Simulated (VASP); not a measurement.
# ZrS₂: relaxation of the cell

ZrS₂, P-3m1 (no. 164), 3 atoms in the cell. PBE with D3(BJ); PAW potentials Zr_sv, S (PBE set).

## Input

INCAR.step1:
```
SYSTEM = ZrS2
  ALGO = Normal
  EDIFF = 1E-8
  EDIFFG = -0.005
  ENCUT = 470
  GGA = PE
  IBRION = 2
  ISIF = 3
  ISMEAR = 0
  IVDW = 12
  KPAR = 4
  LASPH = .TRUE.
  LCHARG = .FALSE.
  LREAL = .FALSE.
  LWAVE = .FALSE.
  NELM = 120
  NSW = 60
  PREC = Accurate
  SIGMA = 0.02
```

INCAR.step2, as INCAR.step1 but for:
```
- EDIFFG = -0.005
- IBRION = 2
+ EDIFFG = -0.001
+ IBRION = 1
```

KPOINTS:
```
k-points
0
Gamma
  10 10 6
```

POSCAR.step1:
```
ZrS2
1.0
    3.6913825498      0.0000000000      0.0000000000
   -1.8456912749      3.1968310632      0.0000000000
    0.0000000000      0.0000000000      6.0410770100
Zr S
1 2
Direct
    0.0000000000      0.0000000000      0.0000000000
    0.3333333333      0.6666666667      0.2379099700
    0.6666666667      0.3333333333      0.7620900300
```

Commands (each step's output is kept before the next begins):
```
cat potpaw_PBE.64/Zr_sv/POTCAR potpaw_PBE.64/S/POTCAR > POTCAR
cp INCAR.step1 INCAR
cp POSCAR.step1 POSCAR
mpirun -np 4 vasp_std > vasp.out
cp CONTCAR POSCAR
cp INCAR.step2 INCAR
mpirun -np 4 vasp_std > vasp.out
```

## Result

- Volume (A^3): 65.354
- Pressure left (GPa): 0.00
- Ionic steps: 18
- SCF steps in all: 201

Ionic steps (each pass sets up its plane waves anew for its first cell):

| Pass | Step | Energy (eV) | Largest force (eV/A) | Volume (A^3/atom) | Pressure (GPa) | SCF steps |
|---|---|---|---|---|---|---|
| 1 | 1 | -22.41658 | 0.0652 | 23.7630 | -1.93 | 17 |
| 1 | 2 | -22.42141 | 0.5057 | 22.7905 | 1.85 | 13 |
| 1 | 3 | -22.42782 | 0.3111 | 23.2019 | 0.15 | 12 |
| 1 | 4 | -22.43505 | 0.2068 | 23.0472 | 0.02 | 10 |
| 1 | 5 | -22.43916 | 0.0412 | 22.8086 | -0.19 | 12 |
| 1 | 6 | -22.44552 | 0.0395 | 22.5808 | -0.13 | 11 |
| 1 | 7 | -22.45778 | 0.0296 | 21.8970 | 0.22 | 13 |
| 1 | 8 | -22.45841 | 0.0166 | 21.6040 | 0.43 | 13 |
| 1 | 9 | -22.45858 | 0.0220 | 21.6975 | 0.36 | 11 |
| 1 | 10 | -22.45555 | 0.1640 | 21.9740 | -1.23 | 12 |
| 1 | 11 | -22.45889 | 0.0219 | 21.7613 | -0.02 | 12 |
| 1 | 12 | -22.45896 | 0.0033 | 21.7663 | 0.02 | 8 |
| 1 | 13 | -22.45897 | 0.0027 | 21.7652 | 0.01 | 8 |
| 2 | 14 | -22.45685 | 0.0022 | 21.7652 | 0.02 | 17 |
| 2 | 15 | -22.45685 | 0.0052 | 21.7728 | -0.01 | 8 |
| 2 | 16 | -22.45685 | 0.0016 | 21.7697 | 0.01 | 8 |
| 2 | 17 | -22.45685 | 0.0016 | 21.7711 | 0.01 | 7 |
| 2 | 18 | -22.45685 | 0.0001 | 21.7848 | 0.00 | 9 |

The volume after each pass is 21.7652, 21.7848 A^3/atom.

VASP 6.6.1 took 140 s on 4 cores (Intel Xeon 6975P-C (Granite Rapids)), a shared host.
